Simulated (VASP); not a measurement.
# LaTiNO2 (I2_12_12_1) in VASP: single point with r2SCAN

Aim: the single point of LaTiNO2 with r2SCAN.

All numbers are computed with VASP 6.6.1; they aren't measurements. Logs are shortened: lines on timing, memory, paths and dates and some standing lists are left out, and cuts for length are marked.

## (1) The cell of the first run

The structure is orthorhombic, space group I2_12_12_1 (No. 24). Conventional cell: a = 5.642 Å, b = 5.660 Å, c = 7.822 Å, α = 90.00°, β = 90.00°, γ = 90.00°. Within 3.6 Å of La (site symmetry 2) lie 8 O at 2.43 to 3.23 Å and 4 N at 2.57 to 3.04 Å and 8 Ti at 3.34 to 3.53 Å. Ti (site symmetry 2) has 2 N at 1.94 Å and 4 O at 2.01 to 2.11 Å within 2.6 Å. Within 2.6 Å of N (site symmetry 2) lie 2 Ti at 1.94 Å and 2 La at 2.57 Å. Within 2.7 Å of O (site symmetry 2) lie 2 Ti at 2.01 Å and 1 La at 2.43 Å. Within 3.1 Å of O (site symmetry 2) lie 2 Ti at 2.11 Å and 4 La at 2.52 to 3.09 Å and 2 N at 2.82 Å and 6 O at 2.83 to 2.93 Å.

## (2) Single point, r2SCAN

The input, POSCAR:

```
LaTiNO2
1.0
   -2.8209060000      2.8301200000      3.9111500000
    2.8209060000     -2.8301200000      3.9111500000
    2.8209060000      2.8301200000     -3.9111500000
La Ti N O
2 2 2 4
Direct
    0.9909970000      0.7500000000      0.7409970000
    0.5090030000      0.2500000000      0.7590030000
    0.2500000000      0.5202710000      0.2702710000
    0.7500000000      0.9797290000      0.2297290000
    0.9612020000      0.7112020000      0.2500000000
    0.5387980000      0.7887980000      0.7500000000
    0.4200100000      0.7500000000      0.1700100000
    0.0799900000      0.2500000000      0.3299900000
    0.9527450000      0.2027450000      0.7500000000
    0.5472550000      0.2972550000      0.2500000000
```

The input, INCAR.step1:

```
PREC = Accurate ; ENCUT = 660
ISMEAR = 0 ; SIGMA = 0.1
LREAL = F ; LASPH = T
NELM = 200 ; NBANDS = 51
GGA = PE ; ALGO = Normal
EDIFF = 1E-5 ; LWAVE = T
LCHARG = F ; GGA_COMPAT = F
LMAXMIX = 6
```

The input, INCAR.step2:

```
PREC = Accurate ; ENCUT = 660
EDIFF = 1E-6 ; ISMEAR = 0
SIGMA = 0.1 ; LREAL = F
LASPH = T ; NELM = 200
ALGO = Normal ; ISIF = 2
LWAVE = F ; LCHARG = T
METAGGA = R2SCAN ; LMIXTAU = T
LELF = T ; LVHAR = T
NBANDS = 51 ; ISTART = 1
GGA_COMPAT = F ; LMAXMIX = 6
```

The input, KPOINTS:

```
Automatic mesh
0
Gamma
  4 4 4
```

Potentials or basis: VASP PAW PBE potentials, release 64 (La, Ti_sv, N, O).

The run is started by

```sh
cat potpaw_PBE.64/La/POTCAR potpaw_PBE.64/Ti_sv/POTCAR potpaw_PBE.64/N/POTCAR potpaw_PBE.64/O/POTCAR > POTCAR
cp INCAR.step1 INCAR
mpirun -np 1 vasp_std > vasp.out
cp INCAR.step2 INCAR
mpirun -np 1 vasp_std > vasp.out
```

OUTCAR:

```text
PREC = Accurate
   ENCUT = 660
   EDIFF = 1E-6
   ISMEAR = 0
   LREAL = F
   LASPH = T
   NELM = 200
   ISIF = 2
   METAGGA = R2SCAN
   ISTART = 1

 ion  position               nearest neighbor table
   1  0.991  0.750  0.741-   7 2.43   9 2.52  10 2.52   6 2.57   5 2.57
   2  0.509  0.250  0.759-   8 2.43   9 2.52  10 2.52   6 2.57   5 2.57
   3  0.250  0.520  0.270-   5 1.94   6 1.94   7 2.01   8 2.01  10 2.11   9 2.11
   4  0.750  0.980  0.230-   5 1.94   6 1.94   7 2.01   8 2.01   9 2.11  10 2.11
   5  0.961  0.711  0.250-   3 1.94   4 1.94   1 2.57   2 2.57
   6  0.539  0.789  0.750-   3 1.94   4 1.94   2 2.57   1 2.57
   7  0.420  0.750  0.170-   3 2.01   4 2.01   1 2.43
   8  0.080  0.250  0.330-   3 2.01   4 2.01   2 2.43
   9  0.953  0.203  0.750-   3 2.11   4 2.11   2 2.52   1 2.52
  10  0.547  0.297  0.250-   3 2.11   4 2.11   2 2.52   1 2.52

  LATTYP: Found a body centered orthorhombic cell.
 ALAT       =     5.6418120000
 B/A-ratio  =     1.0032663265
 C/A-ratio  =     1.3864871782

  Lattice vectors:

 A1 = (  -2.8209060000,   2.8301200000,   3.9111500000)
 A2 = (   2.8209060000,  -2.8301200000,   3.9111500000)
 A3 = (   2.8209060000,   2.8301200000,  -3.9111500000)

Analysis of symmetry for initial positions (statically):
=====================================================================
 Subroutine PRICEL returns:
 Original cell was already a primitive cell.

 Routine SETGRP: Setting up the symmetry group for a
 body centered orthorhombic supercell.

 Subroutine GETGRP returns: Found  4 space group operations
 (whereof  1 operations were pure point group operations)
 out of a pool of  8 trial point group operations.

The static configuration has the point symmetry C_1 .
 The point group associated with its full space group is D_2 .

Analysis of symmetry for dynamics (positions and initial velocities):
=====================================================================
 Subroutine PRICEL returns:
 Original cell was already a primitive cell.

 Routine SETGRP: Setting up the symmetry group for a
 body centered orthorhombic supercell.

 Subroutine GETGRP returns: Found  4 space group operations
 (whereof  1 operations were pure point group operations)
 out of a pool of  8 trial point group operations.

The dynamic configuration has the point symmetry C_1 .
 The point group associated with its full space group is D_2 .

 Subroutine INISYM returns: Found  4 space group operations
 (whereof  1 operations are pure point group operations),
 and found     1 'primitive' translations

----------------------------------------------------------------------------------------

                                     Primitive cell

  volume of cell :     124.8987

  direct lattice vectors                    reciprocal lattice vectors
    -2.820906000  2.830120000  3.911150000     0.000000000  0.176670954  0.127839638
     2.820906000 -2.830120000  3.911150000     0.177248019  0.000000000  0.127839638
     2.820906000  2.830120000 -3.911150000     0.177248019  0.176670954  0.000000000

  length of vectors
     5.591438473  5.591438473  5.591438473     0.218072463  0.218540233  0.250258838

  position of ions in fractional coordinates (direct lattice)
     0.990997000  0.750000000  0.740997000
     0.509003000  0.250000000  0.759003000
     0.250000000  0.520271000  0.270271000
     0.750000000  0.979729000  0.229729000
     0.961202000  0.711202000  0.250000000
     0.538798000  0.788798000  0.750000000
     0.420010000  0.750000000  0.170010000
     0.079990000  0.250000000  0.329990000
     0.952745000  0.202745000  0.750000000
     0.547255000  0.297255000  0.250000000

  ion indices of the primitive-cell ions
   primitive index   ion index
                 1           1
                 2           2
                 3           3
                 4           4
                 5           5
                 6           6
                 7           7
                 8           8
                 9           9
                10          10

----------------------------------------------------------------------------------------

 KPOINTS: Automatic mesh

Automatic generation of k-mesh.
 Grid dimensions read from file:
 generate k-points for:    4    4    4

 Generating k-lattice:

  Cartesian coordinates                     Fractional coordinates (reciprocal lattice)
     0.000000000  0.044167738  0.031959909     0.250000000 -0.000000000  0.000000000
     0.044312005  0.000000000  0.031959909     0.000000000  0.250000000  0.000000000
     0.044312005  0.044167738  0.000000000     0.000000000 -0.000000000  0.250000000

  Length of vectors
     0.054518116  0.054635058  0.062564710

  Shift w.r.t. Gamma in fractional coordinates (k-lattice)
     0.000000000  0.000000000  0.000000000

 Subroutine IBZKPT returns following result:
 ===========================================

 Found     18 irreducible k-points:

 Following reciprocal coordinates:
            Coordinates               Weight
  0.000000  0.000000  0.000000      1.000000
  0.250000 -0.000000  0.000000      4.000000
  0.500000 -0.000000  0.000000      2.000000
 -0.000000  0.250000  0.000000      4.000000
  0.250000  0.250000  0.000000      8.000000
  0.500000  0.250000  0.000000      8.000000
[... 10 lines left out ...]
 -0.250000 -0.250000  0.250000      2.000000
  0.500000  0.500000  0.500000      1.000000
   k-points           NKPTS =     18   k-points in BZ     NKDIM =     18   number of bands    NBANDS=     51
   number of dos      NEDOS =    301   number of ions     NIONS =     10
   total plane-waves  NPLWV = 110592
   dimension x,y,z NGX =    48 NGY =   48 NGZ =   48
   dimension x,y,z NGXF=    96 NGYF=   96 NGZF=   96
   ions per type =               2   2   2   4
   NGX,Y,Z   is equivalent  to a cutoff of  14.27, 14.27, 14.27 a.u.
   NGXF,Y,Z  is equivalent  to a cutoff of  28.54, 28.54, 28.54 a.u.
 SYSTEM =  unknown system
   PREC   = accura    normal or accurate (medium, high low for compatibility)
   ISTART =      1    job   : 0-new  1-cont  2-samecut
   ICHARG =      0    charge: 1-file 2-atom 10-const
   ISPIN  =      1    spin polarized calculation?
   LNONCOLLINEAR =      F non collinear calculations
   LSORBIT =      F    spin-orbit coupling
   LASPH  =      T    aspherical Exc in radial PAW
   ENCUT  =  660.0 eV  48.51 Ry    6.96 a.u.  11.71 11.71 11.71*2*pi/ulx,y,z
   NELM   =    200;   NELMIN=  2; NELMDL=  0     # of ELM steps
   EDIFF  = 0.1E-05   stopping-criterion for ELM
   LREAL  =      F    real-space projection
   EDIFFG = 0.1E-04   stopping-criterion for IOM
   NSW    =      0    number of steps for IOM
   IBRION =     -1    ionic relax: 0-MD 1-quasi-New 2-CG
   NFREE  =      0    steps in history (QN), initial steepest desc. (CG)
   ISIF   =      2    stress and relaxation
   ISYM   =      2    0-nonsym 1-usesym 2-fastsym
   POTIM  = 0.5000    time-step for ionic-motion
   TEBEG  =    0.0;   TEEND  =   0.0 temperature during run
   PSTRESS=    0.0 pullay stress
   NELECT =      80.0000    total number of electrons
   NUPDOWN=      -1.0000    fix difference up-down
   EMIN   =  10.00;   EMAX   =-10.00  energy-range for DOS
   EFERMI =   0.00;   METHOD = LEGACY
   ISMEAR =     0;   SIGMA  =   0.10  broadening in eV -4-tet -1-fermi 0-gaus
   EFERMI_NEDOS =   21; number of points for ismear=-14 and -15
   IALGO  =     38    algorithm
   IMIX   =      4    mixing-type and parameters
     AMIX     =   0.40;   BMIX     =  1.00
     AMIX_MAG =   1.60;   BMIX_MAG =  1.00
  volume/ion in A,a.u.               =      12.49        84.29
  Fermi-wavevector in a.u.,A,eV,Ry     =   1.411190  2.666763 27.095424  1.991457
  Thomas-Fermi vector in A             =   2.533067
   LORBIT       =      0    0 simple, 1 ext, 2 COOP (PROOUT), +10 PAW based schemes
   METAGGA = R2SCAN    functional components
   LHFCALC =     F    Hartree Fock is set to
   AEXX    =    0.0000 exact exchange contribution
   IVDW    =     0    specifies the selected vdW correction
   LEPSILON=     F    determine dielectric tensor
   LRPA    =     F    only Hartree local field effects (RPA)
 non-spin polarized calculation
 Gauss-broadening in eV      SIGMA  =   0.10
  energy-cutoff  :      660.00
  volume of cell :      124.90
 maximum number of plane-waves:      4829
 NGX is ok and might be reduce to    48
   NGX = 23   NGY = 23   NGZ = 23

 number of electron      79.9999993 magnetization

 Free energy of the ion-electron system (eV)
  ---------------------------------------------------
  ext. energy  EPLUGINS =         0.00000000
  ---------------------------------------------------
  free energy    TOTEN  =      -157.82588896 eV

  energy without entropy =     -157.82588896  energy(sigma->0) =     -157.82588896

 E-fermi :   8.2588     XC(G=0): -12.2231

 val. band max:        7.7209591042   @ k =   0.5000   0.5000   0.5000
 cond. band min:       9.3548712209   @ k =   0.0000   0.0000   0.0000
 fundamental gap:      1.6339121166
 Fermi energy:         8.2587740540

 k-point     1 :       0.0000    0.0000    0.0000
  band No.  band energies     occupation
      1     -51.3557      2.00000
      2     -51.3518      2.00000
      3     -26.6904      2.00000
      4     -26.6256      2.00000
      5     -26.5770      2.00000
      6     -26.5485      2.00000
[... 43 lines left out ...]
     50      11.9568      0.00000
     51      12.1276      0.00000

 k-point     2 :       0.2500   -0.0000    0.0000
  band No.  band energies     occupation
      1     -51.3551      2.00000
      2     -51.3524      2.00000
      3     -26.6814      2.00000
      4     -26.6361      2.00000
      5     -26.5719      2.00000
      6     -26.5481      2.00000
[... 856 lines left out ...]
 k-point    18 :       0.5000    0.5000    0.5000
  band No.  band energies     occupation
      1     -51.3541      2.00000
      2     -51.3534      2.00000
      3     -26.7039      2.00000
      4     -26.6205      2.00000
      5     -26.5802      2.00000
      6     -26.5537      2.00000
[... 43 lines left out ...]
     50      12.1073      0.00000
     51      12.1909      0.00000

------------------------ aborting loop because EDIFF is reached ----------------------------------------

  FORCE on cell =-STRESS in cart. coord.  units (eV):
  Direction    XX          YY          ZZ          XY          YZ          ZX
  --------------------------------------------------------------------------------------
  -------------------------------------------------------------------------------------
  Total       -2.1376557     -2.3630855     -2.1944588      0.0000000      0.0000000      0.0000000
  in kB      -27.4214500    -30.3132215    -28.1501091      0.0000000      0.0000000      0.0000000
  external PRESSURE =     -28.6282602 kB  Pullay stress =       0.0000000 kB

 VOLUME and BASIS-vectors are now :
 -----------------------------------------------------------------------------
  energy-cutoff  :      660.00
  volume of cell :      124.90
      direct lattice vectors                 reciprocal lattice vectors
    -2.820906000  2.830120000  3.911150000     0.000000000  0.176670954  0.127839638
     2.820906000 -2.830120000  3.911150000     0.177248019  0.000000000  0.127839638
     2.820906000  2.830120000 -3.911150000     0.177248019  0.176670954  0.000000000

 POSITION                                       TOTAL-FORCE (eV/Angst)
 -----------------------------------------------------------------------------------
      1.41045      2.77916      3.91115         0.000000      0.020122      0.000000
      1.41045      2.88108      0.00000        -0.000000     -0.020122      0.000000
      1.52482      0.00000      1.95557        -0.004969      0.000000      0.000000
      1.29609     -0.00000      5.86673         0.004969      0.000000      0.000000
     -0.00000      1.41506      5.56324         0.000000      0.000000      0.100228
      2.82091      1.41506      2.25906         0.000000     -0.000000     -0.100228
      1.41045     -0.45276      3.91115         0.000000      0.157773     -0.000000
      1.41045      0.45276      0.00000        -0.000000     -0.157773      0.000000
      0.00000      4.24518      1.58593        -0.000000      0.000000      0.040557
      0.00000      1.41506      2.32522         0.000000     -0.000000     -0.040557
 -----------------------------------------------------------------------------------
    total drift:                                0.000000      0.000000     -0.000000

  FREE ENERGIE OF THE ION-ELECTRON SYSTEM (eV)
  ---------------------------------------------------
  free  energy   TOTEN  =      -157.8258889623 eV

  energy  without entropy=     -157.8258889623  energy(sigma->0) =     -157.82588896
```

It took 25 min on 1 thread of Oxide Virtual Turin-like, shared host; peak memory 0.44 GiB.

Results:

```yaml
Free_energy: -157.8259 eV
Pressure: -2.9 GPa
Largest_force: 0.158 eV/Å
Band_gap_on_the_k_mesh: 1.63 eV (least direct gap 1.70 eV)
```

Forces on the atoms (eV/Å):
```
La   0.000  0.020  0.000
La   0.000 -0.020  0.000
Ti  -0.005  0.000  0.000
Ti   0.005  0.000  0.000
N    0.000  0.000  0.100
N    0.000  0.000 -0.100
O    0.000  0.158  0.000
O    0.000 -0.158  0.000
O    0.000  0.000  0.041
O    0.000  0.000 -0.041
```

Caveat: the PAW data sets were made with another functional, which shifts forces and pressure a little; spin-orbit coupling is left out, which moves the levels of the heavy elements.
